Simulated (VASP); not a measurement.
Crystal: YRh.

```
Y Rh
1.0
     3.40700    0.00000    0.00000
     0.00000    3.40700    0.00000
     0.00000    0.00000    3.40700
Y Rh
1 1
Direct
  0.50000 0.50000 0.50000
  0.00000 0.00000 0.00000
```

- Program: VASP 6.6.1
- Task: relaxation of cell and atoms
- Functional: PBEsol
- Potentials or basis: VASP PAW PBE potentials, release 64 (Y_sv, Rh_pv)
- Cutoff: 600 eV
- k mesh: 10 × 10 × 10
- Occupations: gaussian, width 0.1 eV
- Spin: no spin polarisation

At the start: pressure -2.7 GPa; volume 19.77 Å³/atom.

Question: Where does the relaxation end?

Answer: Over 3 steps the energy falls by 3.9 meV/atom and the volume is 19.32 Å³/atom (-2.3 %); space group Pm-3m (No. 221, to 0.05 Å).

Step by step:
```tsv
step	energy change (eV)	largest force (eV/Å)	pressure (GPa)	volume (Å³)
1	0.0000	0.0000	-2.72	39.55
2	0.0020	0.0000	3.31	37.66
3	-0.0079	0.0000	-0.05	38.64
```

Final structure:
```yaml
crystal:
  lattice:
    - [3.38075, 0.00000, 0.00000]
    - [0.00000, 3.38075, 0.00000]
    - [0.00000, 0.00000, 3.38075]
  atoms:
    - { symbol: Y, position: [0.50000, 0.50000, 0.50000] }
    - { symbol: Rh, position: [0.00000, 0.00000, 0.00000] }
```

Caveat: the PAW data sets were made with another functional, which shifts forces and pressure a little.

The PBEsol cell relaxation behind this (2 atoms in its input) needed 43 s of wall time on one MPI rank of Intel Xeon 6975P-C (Granite Rapids). The command was `mpirun -np 1 vasp_std > vasp.out`. The host was shared with other jobs.
